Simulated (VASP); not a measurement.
# Cu3HPd (Pm-3m) in VASP: a series of runs

Cu3HPd is run at these levels: r2SCAN; tasks: single point, relaxation of cell and atoms.

All numbers are computed with VASP 6.6.1; they aren't measurements. Logs are shortened: lines on timing, memory, paths and dates and some standing lists are left out, and cuts for length are marked.

## 1. The cell of the first run

It takes space group Pm-3m (No. 221, cubic). Conventional cell: a = 3.728 Å, b = 3.728 Å, c = 3.728 Å, α = 90.00°, β = 90.00°, γ = 90.00°. Within 2.5 Å of Cu (site symmetry 4/mmm) lie 2 H at 1.86 Å. Within 3.5 Å of Pd (site symmetry m-3m) lie 12 Cu at 2.64 Å and 8 H at 3.23 Å. Within 2.5 Å of H (site symmetry m-3m) lie 6 Cu at 1.86 Å.

## 2. Single point, r2SCAN

POSCAR reads:

```
Cu3HPd
1.0
    3.7279018501      0.0000000000      0.0000000000
    0.0000000000      3.7279018501      0.0000000000
    0.0000000000      0.0000000000      3.7279018501
Cu Pd H
3 1 1
Direct
    0.0000000000      0.5000000000      0.5000000000
    0.5000000000      1.0000000000      0.5000000000
    0.5000000000      0.5000000000      1.0000000000
    1.0000000000      1.0000000000      1.0000000000
    0.5000000000      0.5000000000      0.5000000000
```

INCAR.step1 reads:

```
PREC = Accurate
ENCUT = 520
ISMEAR = 0
SIGMA = 0.1
LREAL = False
LASPH = True
NELM = 80
NBANDS = 30
GGA = PE
ALGO = Normal
EDIFF = 1E-4
LWAVE = True
LCHARG = False
```

INCAR.step2 reads:

```
PREC = Accurate
ENCUT = 520
EDIFF = 1E-6
ISMEAR = 0
SIGMA = 0.1
LREAL = False
LASPH = True
NELM = 80
ALGO = Normal
ISIF = 2
LWAVE = False
LCHARG = True
METAGGA = R2SCAN
LMIXTAU = True
LELF = True
LVHAR = True
NBANDS = 30
ISTART = 1
```

KPOINTS reads:

```
regular mesh
0
Gamma
  8 8 8
```

Potentials or basis: VASP PAW PBE potentials, release 64 (Cu, Pd, H).

The run is started by

```bash
> cat potpaw_PBE.64/Cu/POTCAR potpaw_PBE.64/Pd/POTCAR potpaw_PBE.64/H/POTCAR > POTCAR
> cp INCAR.step1 INCAR
> mpirun -np 1 vasp_std > vasp.out
> cp INCAR.step2 INCAR
> mpirun -np 1 vasp_std > vasp.out
```

OUTCAR:

```text
PREC = Accurate
   ENCUT = 520
   EDIFF = 1E-6
   ISMEAR = 0
   LREAL = False
   LASPH = True
   NELM = 80
   ISIF = 2
   METAGGA = R2SCAN
   ISTART = 1

 ion  position               nearest neighbor table
   1  0.000  0.500  0.500-   2 2.64   3 2.64   4 2.64   3 2.64   4 2.64   2 2.64   4 2.64   4 2.64
                             2 2.64   3 2.64   3 2.64   2 2.64
   2  0.500  0.000  0.500-   1 2.64   3 2.64   4 2.64   3 2.64   4 2.64   1 2.64   3 2.64   3 2.64
                             1 2.64   4 2.64   4 2.64   1 2.64
   3  0.500  0.500  0.000-   1 2.64   2 2.64   4 2.64   1 2.64   2 2.64   2 2.64   4 2.64   2 2.64
                             1 2.64   4 2.64   1 2.64   4 2.64
   4  0.000  0.000  0.000-   1 2.64   2 2.64   3 2.64   1 2.64   2 2.64   1 2.64   3 2.64   1 2.64
                             2 2.64   3 2.64   2 2.64   3 2.64
   5  0.500  0.500  0.500-

  LATTYP: Found a simple cubic cell.
 ALAT       =     3.7279018501

  Lattice vectors:

 A1 = (   3.7279018501,   0.0000000000,   0.0000000000)
 A2 = (   0.0000000000,   3.7279018501,   0.0000000000)
 A3 = (   0.0000000000,   0.0000000000,   3.7279018501)

Analysis of symmetry for initial positions (statically):
=====================================================================
 Subroutine PRICEL returns:
 Original cell was already a primitive cell.

 Routine SETGRP: Setting up the symmetry group for a
 simple cubic supercell.

 Subroutine GETGRP returns: Found 48 space group operations
 (whereof 48 operations were pure point group operations)
 out of a pool of 48 trial point group operations.

The static configuration has the point symmetry O_h .

Analysis of symmetry for dynamics (positions and initial velocities):
=====================================================================
 Subroutine PRICEL returns:
 Original cell was already a primitive cell.

 Routine SETGRP: Setting up the symmetry group for a
 simple cubic supercell.

 Subroutine GETGRP returns: Found 48 space group operations
 (whereof 48 operations were pure point group operations)
 out of a pool of 48 trial point group operations.

The dynamic configuration has the point symmetry O_h .

 Subroutine INISYM returns: Found 48 space group operations
 (whereof 48 operations are pure point group operations),
 and found     1 'primitive' translations

----------------------------------------------------------------------------------------

                                     Primitive cell

[... 98 lines left out ...]
   EDIFFG = 0.1E-04   stopping-criterion for IOM
   NSW    =      0    number of steps for IOM
   IBRION =     -1    ionic relax: 0-MD 1-quasi-New 2-CG
   NFREE  =      0    steps in history (QN), initial steepest desc. (CG)
   ISIF   =      2    stress and relaxation
   ISYM   =      2    0-nonsym 1-usesym 2-fastsym
   POTIM  = 0.5000    time-step for ionic-motion
   TEBEG  =    0.0;   TEEND  =   0.0 temperature during run
   PSTRESS=    0.0 pullay stress
   NELECT =      44.0000    total number of electrons
   NUPDOWN=      -1.0000    fix difference up-down
   EMIN   =  10.00;   EMAX   =-10.00  energy-range for DOS
   EFERMI =   0.00;   METHOD = LEGACY
   ISMEAR =     0;   SIGMA  =   0.10  broadening in eV -4-tet -1-fermi 0-gaus
   EFERMI_NEDOS =   21; number of points for ismear=-14 and -15
   IALGO  =     38    algorithm
   IMIX   =      4    mixing-type and parameters
     AMIX     =   0.40;   BMIX     =  1.00
     AMIX_MAG =   1.60;   BMIX_MAG =  1.00
  volume/ion in A,a.u.               =      10.36        69.92
  Fermi-wavevector in a.u.,A,eV,Ry     =   1.550343  2.929724 32.702485  2.403565
  Thomas-Fermi vector in A             =   2.655020
   LORBIT       =      0    0 simple, 1 ext, 2 COOP (PROOUT), +10 PAW based schemes
   METAGGA = R2SCAN    functional components
   LHFCALC =     F    Hartree Fock is set to
   AEXX    =    0.0000 exact exchange contribution
   IVDW    =     0    specifies the selected vdW correction
   LEPSILON=     F    determine dielectric tensor
   LRPA    =     F    only Hartree local field effects (RPA)
 non-spin polarized calculation
 Gauss-broadening in eV      SIGMA  =   0.10
  energy-cutoff  :      520.00
  volume of cell :       51.81
 maximum number of plane-waves:      1410
 NGX is ok and might be reduce to    28
   NGX = 13   NGY = 13   NGZ = 13

 number of electron      44.0000067 magnetization

 Free energy of the ion-electron system (eV)
  ---------------------------------------------------
  ext. energy  EPLUGINS =         0.00000000
  ---------------------------------------------------
  free energy    TOTEN  =       -58.77159335 eV

  energy without entropy =      -58.76384258  energy(sigma->0) =      -58.76771796

 E-fermi :   8.0899     XC(G=0): -13.8869

 val. band max:        8.0587462928   @ k =   0.2500   0.1250   0.1250
 cond. band min:       8.1219160539   @ k =   0.3750   0.3750   0.0000
 fundamental gap:      0.0631697611
 Fermi energy:         8.0898800479

 k-point     1 :       0.0000    0.0000    0.0000
  band No.  band energies     occupation
      1      -2.8199      2.00000
      2       1.9235      2.00000
      3       2.8133      2.00000
      4       2.8133      2.00000
      5       3.4082      2.00000
      6       3.4082      2.00000
[... 781 lines left out ...]
     29      18.8007      0.00000
     30      21.0394      0.00000

 [... further k-points ...]

------------------------ aborting loop because EDIFF is reached ----------------------------------------

  FORCE on cell =-STRESS in cart. coord.  units (eV):
  Direction    XX          YY          ZZ          XY          YZ          ZX
  --------------------------------------------------------------------------------------
  -------------------------------------------------------------------------------------
  Total        0.2212295      0.2212295      0.2212295     -0.0000000      0.0000000     -0.0000000
  in kB        6.8416397      6.8416397      6.8416397     -0.0000000      0.0000000     -0.0000000
  external PRESSURE =       6.8416397 kB  Pullay stress =       0.0000000 kB

 VOLUME and BASIS-vectors are now :
 -----------------------------------------------------------------------------
  energy-cutoff  :      520.00
  volume of cell :       51.81
      direct lattice vectors                 reciprocal lattice vectors
     3.727901850  0.000000000  0.000000000     0.268247406  0.000000000  0.000000000
     0.000000000  3.727901850  0.000000000     0.000000000  0.268247406  0.000000000
     0.000000000  0.000000000  3.727901850     0.000000000  0.000000000  0.268247406

 POSITION                                       TOTAL-FORCE (eV/Angst)
 -----------------------------------------------------------------------------------
      0.00000      1.86395      1.86395         0.000000      0.000000      0.000000
      1.86395      0.00000      1.86395         0.000000      0.000000      0.000000
      1.86395      1.86395      0.00000         0.000000      0.000000      0.000000
      0.00000      0.00000      0.00000         0.000000      0.000000      0.000000
      1.86395      1.86395      1.86395         0.000000      0.000000      0.000000
 -----------------------------------------------------------------------------------
    total drift:                                0.000000      0.000000      0.000000

  FREE ENERGIE OF THE ION-ELECTRON SYSTEM (eV)
  ---------------------------------------------------
  free  energy   TOTEN  =       -58.7715933458 eV

  energy  without entropy=      -58.7638425826  energy(sigma->0) =      -58.76771796
```

OUTCAR.step1:

```text
PREC = Accurate
   ENCUT = 520
   ISMEAR = 0
   LREAL = False
   LASPH = True
[... 1028 lines left out ...]
      1.86395      0.00000      1.86395         0.000000      0.000000      0.000000
      1.86395      1.86395      0.00000         0.000000      0.000000      0.000000
      0.00000      0.00000      0.00000         0.000000      0.000000      0.000000
      1.86395      1.86395      1.86395         0.000000      0.000000      0.000000
 -----------------------------------------------------------------------------------
    total drift:                                0.000000      0.000000      0.000000

  FREE ENERGIE OF THE ION-ELECTRON SYSTEM (eV)
  ---------------------------------------------------
  free  energy   TOTEN  =       -19.6300044052 eV

  energy  without entropy=      -19.6226890291  energy(sigma->0) =      -19.62634672
```

It took 4.4 min on 1 thread of Oxide Virtual Turin-like, shared host; peak memory 0.16 GiB.

What came out:

- Free energy: -58.7716 eV
- Pressure: 0.7 GPa
- Band gap on the k mesh: zero (bands 22 and 23 overlap by 2.01 eV)

Levels at points of the mesh, in eV from the Fermi level:
| k point | band 19 | band 20 | band 21 | band 22 | band 23 | band 24 | band 25 | band 26 |
| --- | --- | --- | --- | --- | --- | --- | --- | --- |
| (0.00, 0.00, 0.00) | -0.63 | -0.63 | -0.63 | 1.53 | 1.53 | 1.53 | 3.59 | 8.11 |
| (0.50, 0.00, 0.00) | -1.78 | -1.57 | -1.47 | -0.66 | 4.10 | 6.25 | 6.25 | 6.89 |
| (0.50, 0.50, 0.00) | -1.88 | -1.88 | -0.51 | -0.51 | -0.41 | 0.92 | 7.84 | 8.05 |
| (0.50, 0.50, 0.50) | -1.33 | -0.95 | -0.95 | -0.26 | -0.26 | -0.26 | 4.36 | 4.36 |

Caveat: the PAW data sets were made with another functional, which shifts forces and pressure a little.

## 3. Relaxation of cell and atoms, r2SCAN

POSCAR: that of step 2 with these lines changed.

```diff
@@ -2,5 +2,5 @@
 1.0
-    3.7279018501      0.0000000000      0.0000000000
-    0.0000000000      3.7279018501      0.0000000000
-    0.0000000000      0.0000000000      3.7279018501
+    3.7260677682      0.0000000000      0.0000000000
+    0.0000000000      3.7260677682      0.0000000000
+    0.0000000000      0.0000000000      3.7260677682
 Cu Pd H
```

INCAR.step1 reads:

```
SYSTEM = Cu3HPd
PREC = Accurate ; ENCUT = 600
ISMEAR = 0 ; SIGMA = 0.1
LREAL = .FALSE. ; LASPH = .TRUE.
NELM = 100 ; GGA = PE
ALGO = Normal ; EDIFF = 1E-4
LWAVE = .TRUE. ; LCHARG = .FALSE.
```

INCAR.step2 reads:

```
SYSTEM = Cu3HPd
PREC = Accurate ; ENCUT = 600
EDIFF = 1E-7 ; ISMEAR = 0
SIGMA = 0.1 ; LREAL = .FALSE.
LASPH = .TRUE. ; NELM = 100
ALGO = Normal ; ISIF = 3
LWAVE = .FALSE. ; LCHARG = .FALSE.
METAGGA = R2SCAN ; LMIXTAU = .TRUE.
IBRION = 2 ; NSW = 90
EDIFFG = -0.025 ; ISTART = 1
```

KPOINTS reads:

```
regular mesh
0
G
  8 8 8
  0 0 0
```

Potentials or basis: VASP PAW PBE potentials, release 64 (Cu, Pd, H).

The run is started by

```bash
> cat potpaw_PBE.64/Cu/POTCAR potpaw_PBE.64/Pd/POTCAR potpaw_PBE.64/H/POTCAR > POTCAR
> cp INCAR.step1 INCAR
> mpirun -np 1 vasp_std > vasp.out
> cp INCAR.step2 INCAR
> mpirun -np 1 vasp_std > vasp.out
```

Wall time 12 min (1 thread of Oxide Virtual Turin-like, shared host); peak memory 0.19 GiB.

It converged, with:

```
Free energy                           : -58.7721 eV
Relaxed volume                        : 10.41 Å³/atom
Relaxed cell                          : a = 3.733 Å, b = 3.733 Å, c = 3.733 Å, α = 90.00°, β = 90.00°, γ = 90.00°
Space group after relaxing (to 0.1 Å) : Pm-3m (No. 221)
Energy gained by relaxing             : 0.2 meV/atom
Ionic steps                           : 3
Pressure after relaxing               : 0.0 GPa
Band gap on the k mesh                : zero (bands 22 and 23 overlap by 2.02 eV)
```

The path:
```tsv
step	energy change (eV)	largest force (eV/Å)	pressure (GPa)	volume (Å³)
1	0.0000	0.0000	0.94	51.73
2	-0.0006	0.0000	-0.54	52.19
3	-0.0009	0.0000	-0.04	52.03
```

Final structure:
```
CELL_PARAMETERS angstrom
3.73321 0.00000 0.00000
0.00000 3.73321 0.00000
0.00000 0.00000 3.73321
ATOMIC_POSITIONS crystal
Cu 0.00000 0.50000 0.50000
Cu 0.50000 0.00000 0.50000
Cu 0.50000 0.50000 0.00000
Pd 0.00000 0.00000 0.00000
H 0.50000 0.50000 0.50000
```

Levels at points of the mesh, in eV from the Fermi level:
```tsv
k point	band 20	band 21	band 22	band 23	band 24	band 25
(0.00, 0.00, 0.00)	-0.63	-0.63	1.53	1.53	1.53	3.57
(0.50, 0.00, 0.00)	-1.56	-1.47	-0.66	4.09	6.24	6.24
(0.50, 0.50, 0.00)	-1.88	-0.51	-0.51	-0.41	0.92	7.80
(0.50, 0.50, 0.50)	-0.95	-0.95	-0.24	-0.24	-0.24	4.34
```

Caveat: the PAW data sets were made with another functional, which shifts forces and pressure a little.

The gap in the log of VASP goes by the Fermi energy; the results here count the filled bands.